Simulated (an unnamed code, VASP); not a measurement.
# Cross-check of TaC between VASP and the unnamed code, part 2 of 2

One calculation is typed for both programs; each brings its own data sets. How far apart do they land? The cell is taken from a series of runs on this material, whose earlier steps may have relaxed, scaled, displaced or heated it; both programs get it as it stands.

VASP 6.6.1 and the unnamed code.

So far: Set-up; VASP: zone-centre phonons, LDA, pair 1; the unnamed code: zone-centre phonons, LDA, pair 1; Side by side.

**5. The unnamed code: zone-centre phonons, LDA, pair 2**

Level of this step: the unnamed code beside VASP: Kohn-Sham DFT, plane waves, LDA (unnamed code).

Second derivatives magnify differences that forces hide, and they need a tight electronic threshold. The cell compared in this pair holds 22.36 Å³, against 21.93 Å³ for the pair before.

The cell is taken from a series of runs on this material, whose earlier steps may have relaxed, scaled, displaced or heated it; both programs get it as it stands.

File input.yaml:

```yaml
crystal:
  lattice:
    - [0.0, 2.2359256667, 2.2359256667]
    - [2.2359256667, 0.0, 2.2359256667]
    - [2.2359256667, 2.2359256667, 0.0]
  atoms:
    - { symbol: C, position: [0.5, 0.5, 0.5] }
    - { symbol: Ta, position: [0.0, 0.0, 0.0] }
kpoints:
  mp_grid: { grid: [16, 16, 16] }
hamiltonian:
  xc: lda
  pseudopotentials: { kind: paw, paw: { folder: soft_1 }, xc_functional: pbe }
scf:
  occupations: { method: methfessel_paxton, width: 0.2 }
output:
  eigenvalues: true
phonons:
  method: dfpt
```

Command:

```sh
dft run input.yaml --threads 4 --pin off --max-ram 10240MiB --backend cpu --events-out ev --progress --plain --runs-dir out
```

Numbers of over 12 decimals in the logs are rounded to 6 here.

Output:

```text
[...]
Crystal: 2 atoms, lattice volume = 22.356 Å³
Basis set: ecut = 420 eV, 411 PW (Γ), exchange–correlation on 48×48×48 points (8 copies of the dense FFT grid, shifted against one another)
Bands: 13, of which v1, the nominal top of the filled ones, is band 9 counted from 1 (8 counted from 0)
Symmetry: 48 space group operations
k-points: 349 of 4096 (irreducible under 8 space group operations, time reversal used)
[...]
k-point 2: bands = [... 5 lower, 16.3937, 16.8890, 16.8890, 18.6328, 18.6328, 19.6151, 22.1024, 22.1024, ... 4 higher]
  k-point 348: bands = [... 5 lower, 14.0916, 14.4128, 14.4128, 20.8935, 20.8935, 23.3104, 24.1545, 25.6196, ... 4 higher]
[...]
ASR residual: 1.293e-4 → 0.000e0 eV/Å²; symmetrization residual: 1.156e-6 eV/Å²
  ASR residual per site (eV/Å²): 1.29e-4 9.15e-5
  Γ frequencies (cm⁻¹): 0.00 0.00 0.00 530.99 530.99 530.99
[...]
[key lines of the parts left out:]
SCF converged after 8 iterations
Free energy (F): -9927.697729 eV
Fermi energy:    19.280578 eV
```

The job ended after 7.2 s (4 threads of AMD EPYC 7B13 (Zen 3), shared host; peak memory 0.65 GiB).

**6. VASP: zone-centre phonons, LDA, pair 2**

The same cell, functional (in two slightly different forms), mesh and smearing now go to VASP, with its own data sets.

File INCAR:

```
SYSTEM = TaC
PREC = Accurate
ENCUT = 600
EDIFF = 1E-08
NELM = 120
ISMEAR = 1
SIGMA = 0.2
LREAL = .FALSE.
ALGO = Normal
GGA = CA
NBANDS = 13
LASPH = .TRUE.
LORBIT = 11
LWAVE = .FALSE.
LCHARG = .FALSE.
ISIF = 2
IBRION = 8
GGA_COMPAT = .FALSE.
KPAR = 2
```

File POSCAR:

```
TaC
1.0
    0.0000000000      2.2359256667      2.2359256667
    2.2359256667      0.0000000000      2.2359256667
    2.2359256667      2.2359256667      0.0000000000
C Ta
1 1
Direct
    0.5000000000      0.5000000000      0.5000000000
    0.0000000000      0.0000000000      0.0000000000
```

File KPOINTS:

```
Automatic mesh
0
Gamma
16 16 16
0 0 0
```

The projector-augmented-wave data sets are C and Ta_pv (LDA family, release 64).

Command:

```sh
mpirun -np 2 vasp_std
```

Output:

```text
[... set-up lines as in an earlier step ...]
 entering main loop
       N       E                     dE             d eps       ncg     rms          rms(c)
DAV:   1     0.855783476302E+02    0.85578E+02   -0.86308E+03  3770   0.126E+03
DAV:   2    -0.246730950509E+02   -0.11025E+03   -0.10535E+03  4555   0.315E+02
DAV:   3    -0.277398041127E+02   -0.30667E+01   -0.30375E+01  4615   0.467E+01
DAV:   4    -0.277642990531E+02   -0.24495E-01   -0.24396E-01  4108   0.455E+00
[...]
DAV:  13    -0.242671397126E+02   -0.56584E-07   -0.11321E-07  4758   0.272E-03    0.402E-03
DAV:  14    -0.242671395846E+02    0.12799E-06   -0.24921E-07  4360   0.319E-03    0.571E-04
DAV:  15    -0.242671395854E+02   -0.78103E-09   -0.15571E-08  3292   0.942E-04
   1 F= -.24267140E+02 E0= -.24268105E+02  d E =0.289715E-02
 Linear response reoptimize wavefunctions to high precision
DAV:   1    -0.242671395854E+02   -0.56843E-10   -0.62300E-10  2961   0.202E-04
 Linear response DOF=           2
 Linear response progress:
  Degree of freedom:   1/  2
[...]
RMM:  11    -0.120013982189E+00   -0.60652E-07   -0.21313E-08 17498   0.571E-05    0.140E-06
RMM:  12    -0.120013998735E+00   -0.16546E-07   -0.11243E-08 17031   0.378E-05    0.709E-07
RMM:  13    -0.120013996063E+00    0.26711E-08   -0.19500E-08 12164   0.321E-05    0.221E-07
 first order change of Fermi-energy   0.97090E-04
 force on displaced ion       1 direction 1 : -11.775   0.000   0.000
 Linear response progress:
  Degree of freedom:   2/  2
       N       E                     dE             d eps       ncg     rms          rms(c)
RMM:   1    -0.141172875062E+00   -0.14117E+00    0.10886E+01  9397   0.261E+01
RMM:   2    -0.170145880668E+00   -0.28973E-01   -0.30016E-02 14416   0.163E+00    0.118E-01
RMM:   3    -0.169152580902E+00    0.99330E-03   -0.13460E-03 16450   0.251E-01    0.572E-02
RMM:   4    -0.168449855168E+00    0.70273E-03   -0.22866E-04 17579   0.109E-01    0.211E-02
[...]
RMM:  14    -0.168230665668E+00   -0.23958E-07   -0.43517E-08 15685   0.541E-05    0.384E-06
RMM:  15    -0.168230686413E+00   -0.20745E-07   -0.13302E-08 16213   0.398E-05    0.310E-06
RMM:  16    -0.168230690946E+00   -0.45333E-08   -0.26559E-09 11569   0.293E-05    0.321E-06
 first order change of Fermi-energy   0.31535E-03
 force on displaced ion       2 direction 1 : -11.773   0.000   0.000
 Linear response finished
```

From OUTCAR (step 6):

```text
  Total       -1.6044759     -1.6044759     -1.6044759      0.0000000     -0.0000000      0.0000000
  in kB     -114.9851349   -114.9851349   -114.9851349      0.0000000     -0.0000000      0.0000000
  external PRESSURE =    -114.9851349 kB  Pullay stress =       0.0000000 kB

 POSITION                                       TOTAL-FORCE (eV/Angst)
 -----------------------------------------------------------------------------------
      2.23593      2.23593      2.23593        -0.000000     -0.000000     -0.000000
      0.00000      0.00000      0.00000         0.000000      0.000000      0.000000
 -----------------------------------------------------------------------------------
    total drift:                                0.000000      0.000000      0.000000

[... 1 part as in an earlier step ...]

[... 1 further part left out ...]
```

**7. Side by side**

What differs besides the data sets and the points named for the pairs above, as far as they apply: the data sets hold 17 valence electrons in the unnamed code (on its PAW soft_1 files) and 15 in VASP. Total energies have different zeros and are not compared.

Compared:

```csv
quantity,unnamed code,VASP,difference
optical mode 1 to 3 (cm⁻¹),531.0,533.2,-0.41 %
```

Modes are paired by rising frequency, not by their patterns, so a pair may set unlike modes beside each other; they are those without the splitting of longitudinal modes.

**8. VASP: zone-centre phonons, LDA, pair 3**

Second derivatives magnify differences that forces hide, and they need a tight electronic threshold. The cell compared in this pair holds 22.79 Å³, against 22.36 Å³ for the pair before.

INCAR is that of step 6.

File POSCAR:

```
TaC
1.0
    0.0000000000      2.2501676154      2.2501676154
    2.2501676154      0.0000000000      2.2501676154
    2.2501676154      2.2501676154      0.0000000000
C Ta
1 1
Direct
    0.5000000000      0.5000000000      0.5000000000
    0.0000000000      0.0000000000      0.0000000000
```

KPOINTS is that of step 6.

Command:

```sh
mpirun -np 2 vasp_std
```

Output:

```text
[... set-up lines as in an earlier step ...]
 entering main loop
       N       E                     dE             d eps       ncg     rms          rms(c)
DAV:   1     0.852905280404E+02    0.85291E+02   -0.87176E+03  3770   0.126E+03
DAV:   2    -0.246493030333E+02   -0.10994E+03   -0.10505E+03  4575   0.312E+02
DAV:   3    -0.277051099706E+02   -0.30558E+01   -0.30209E+01  4688   0.465E+01
DAV:   4    -0.277310006336E+02   -0.25891E-01   -0.25822E-01  4115   0.460E+00
[...]
DAV:  13    -0.242290184254E+02   -0.96210E-07   -0.18626E-07  4640   0.317E-03    0.400E-03
DAV:  14    -0.242290182928E+02    0.13265E-06   -0.25406E-07  4410   0.319E-03    0.600E-04
DAV:  15    -0.242290182938E+02   -0.10077E-08   -0.16775E-08  3225   0.956E-04
   1 F= -.24229018E+02 E0= -.24230029E+02  d E =0.303329E-02
 Linear response reoptimize wavefunctions to high precision
DAV:   1    -0.242290182938E+02   -0.12733E-10   -0.57665E-10  3122   0.200E-04
 Linear response DOF=           2
 Linear response progress:
  Degree of freedom:   1/  2
[...]
RMM:  11    -0.119560605020E+00   -0.59874E-07   -0.10364E-09 17592   0.350E-05    0.137E-06
RMM:  12    -0.119560617602E+00   -0.12581E-07    0.30350E-09 16838   0.157E-05    0.704E-07
RMM:  13    -0.119560614306E+00    0.32955E-08    0.67535E-10 12013   0.101E-05    0.217E-07
 first order change of Fermi-energy   0.89779E-04
 force on displaced ion       1 direction 1 : -10.863   0.000   0.000
 Linear response progress:
  Degree of freedom:   2/  2
       N       E                     dE             d eps       ncg     rms          rms(c)
RMM:   1    -0.141918704119E+00   -0.14192E+00    0.10916E+01  9393   0.262E+01
RMM:   2    -0.170800435614E+00   -0.28882E-01   -0.30407E-02 14429   0.164E+00    0.118E-01
RMM:   3    -0.169806745043E+00    0.99369E-03   -0.13490E-03 16437   0.250E-01    0.566E-02
RMM:   4    -0.169104432469E+00    0.70231E-03   -0.22717E-04 17583   0.109E-01    0.211E-02
[...]
RMM:  16    -0.168882512323E+00   -0.37710E-07   -0.52754E-09 17153   0.277E-05    0.935E-07
RMM:  17    -0.168882523624E+00   -0.11301E-07   -0.58322E-09 16480   0.185E-05    0.461E-07
RMM:  18    -0.168882529643E+00   -0.60187E-08   -0.10485E-09 10626   0.141E-05    0.291E-07
 first order change of Fermi-energy   0.34361E-03
 force on displaced ion       2 direction 1 : -10.867   0.000   0.000
 Linear response finished
```

OUTCAR, selected parts (step 8):

```text
  Total       -2.4393031     -2.4393031     -2.4393031      0.0000000      0.0000000      0.0000000
  in kB     -171.5148589   -171.5148589   -171.5148589      0.0000000      0.0000000      0.0000000
  external PRESSURE =    -171.5148589 kB  Pullay stress =       0.0000000 kB

 POSITION                                       TOTAL-FORCE (eV/Angst)
 -----------------------------------------------------------------------------------
      2.25017      2.25017      2.25017         0.000000     -0.000000      0.000000
      0.00000      0.00000      0.00000        -0.000000      0.000000     -0.000000
 -----------------------------------------------------------------------------------
    total drift:                                0.000000      0.000000      0.000000

[... 1 part as in an earlier step ...]

[... 1 further part left out ...]
```

**9. The unnamed code: zone-centre phonons, LDA, pair 3**

The same cell, functional (in two slightly different forms), mesh and smearing now go to the unnamed code, which takes its cutoff from its data sets.

The cell is taken from a series of runs on this material, whose earlier steps may have relaxed, scaled, displaced or heated it; both programs get it as it stands.

input.yaml, the sections that differ from step 5:

```yaml
crystal:
  lattice:
    - [0.0, 2.2501676154, 2.2501676154]
    - [2.2501676154, 0.0, 2.2501676154]
    - [2.2501676154, 2.2501676154, 0.0]
  atoms:
    - { symbol: C, position: [0.5, 0.5, 0.5] }
    - { symbol: Ta, position: [0.0, 0.0, 0.0] }
# kpoints, hamiltonian, scf, output, phonons: as in step 5
```

Command:

```sh
dft run input.yaml --threads 4 --pin off --max-ram 10240MiB --backend cpu --events-out ev --progress --plain --runs-dir out
```

Output:

```text
[...]
Crystal: 2 atoms, lattice volume = 22.786 Å³
Basis set: ecut = 420 eV, 459 PW (Γ), exchange–correlation on 48×48×48 points (8 copies of the dense FFT grid, shifted against one another)
Bands: 13, of which v1, the nominal top of the filled ones, is band 9 counted from 1 (8 counted from 0)
Symmetry: 48 space group operations
k-points: 349 of 4096 (irreducible under 8 space group operations, time reversal used)
[...]
k-point 2: bands = [... 5 lower, 16.0411, 16.5326, 16.5326, 18.2463, 18.2463, 19.2041, 21.6372, 21.6372, ... 4 higher]
  k-point 348: bands = [... 5 lower, 13.7689, 14.0645, 14.0645, 20.4550, 20.4550, 22.7877, 23.5983, 25.0093, ... 4 higher]
[...]
ASR residual: 1.266e-4 → 0.000e0 eV/Å²; symmetrization residual: 1.150e-6 eV/Å²
  ASR residual per site (eV/Å²): 1.27e-4 9.24e-5
  Γ frequencies (cm⁻¹): 0.00 0.00 0.00 509.96 509.96 509.96
[...]
[key lines of the parts left out:]
SCF converged after 8 iterations
Free energy (F): -9927.655274 eV
Fermi energy:    18.879845 eV
```

Run time: 7.1 s. Hardware: 4 threads of AMD EPYC 7B13 (Zen 3), shared host; peak memory 0.66 GiB.

**10. Side by side**

What differs besides the data sets and the points named for the pairs above, as far as they apply: the data sets hold 17 valence electrons in the unnamed code (on its PAW soft_1 files) and 15 in VASP. Total energies have different zeros and are not compared.

Compared:

```csv
quantity,unnamed code,VASP,difference
optical mode 1 to 3 (cm⁻¹),510.0,512.1,-0.42 %
```

Modes are paired by rising frequency, not by their patterns, so a pair may set unlike modes beside each other; they are those without the splitting of longitudinal modes.

**11. What came out**

| Quantity | Value |
| --- | --- |
| r.m.s. difference of the optical zone-centre modes, each program's sorted by frequency (zone-centre phonons, LDA, pair 1) | 2.1 cm⁻¹ |
| r.m.s. difference of the optical zone-centre modes, each program's sorted by frequency (zone-centre phonons, LDA, pair 2) | 2.2 cm⁻¹ |
| r.m.s. difference of the optical zone-centre modes, each program's sorted by frequency (zone-centre phonons, LDA, pair 3) | 2.2 cm⁻¹ |

What this shows: The r.m.s. difference of the optical zone-centre modes, each program's sorted by frequency is 2.1 cm⁻¹ (zone-centre phonons, LDA, pair 1). The data sets hold unlike numbers of valence electrons (17 in the unnamed code and 15 in VASP), so part of the differences may come from the potentials. Such differences can come from data sets, numerical settings and the points named under the comparisons, not from the functional's error against experiment.

[Lines on the potential files, build, host, timing and source positions are cut from VASP's logs without a mark.]

[Logs are printed without paths, hosts, clocks, repeated set-up lines and the standing remarks that a program may print on its own settings, such as how far it seeks lower states.]

[Hosts, paths, dates, database ids (printed as entryN), source tags and the programs' standing remarks are cut or masked in the printed files.]

[VASP runs that did not converge can be left out without a line of their own.]
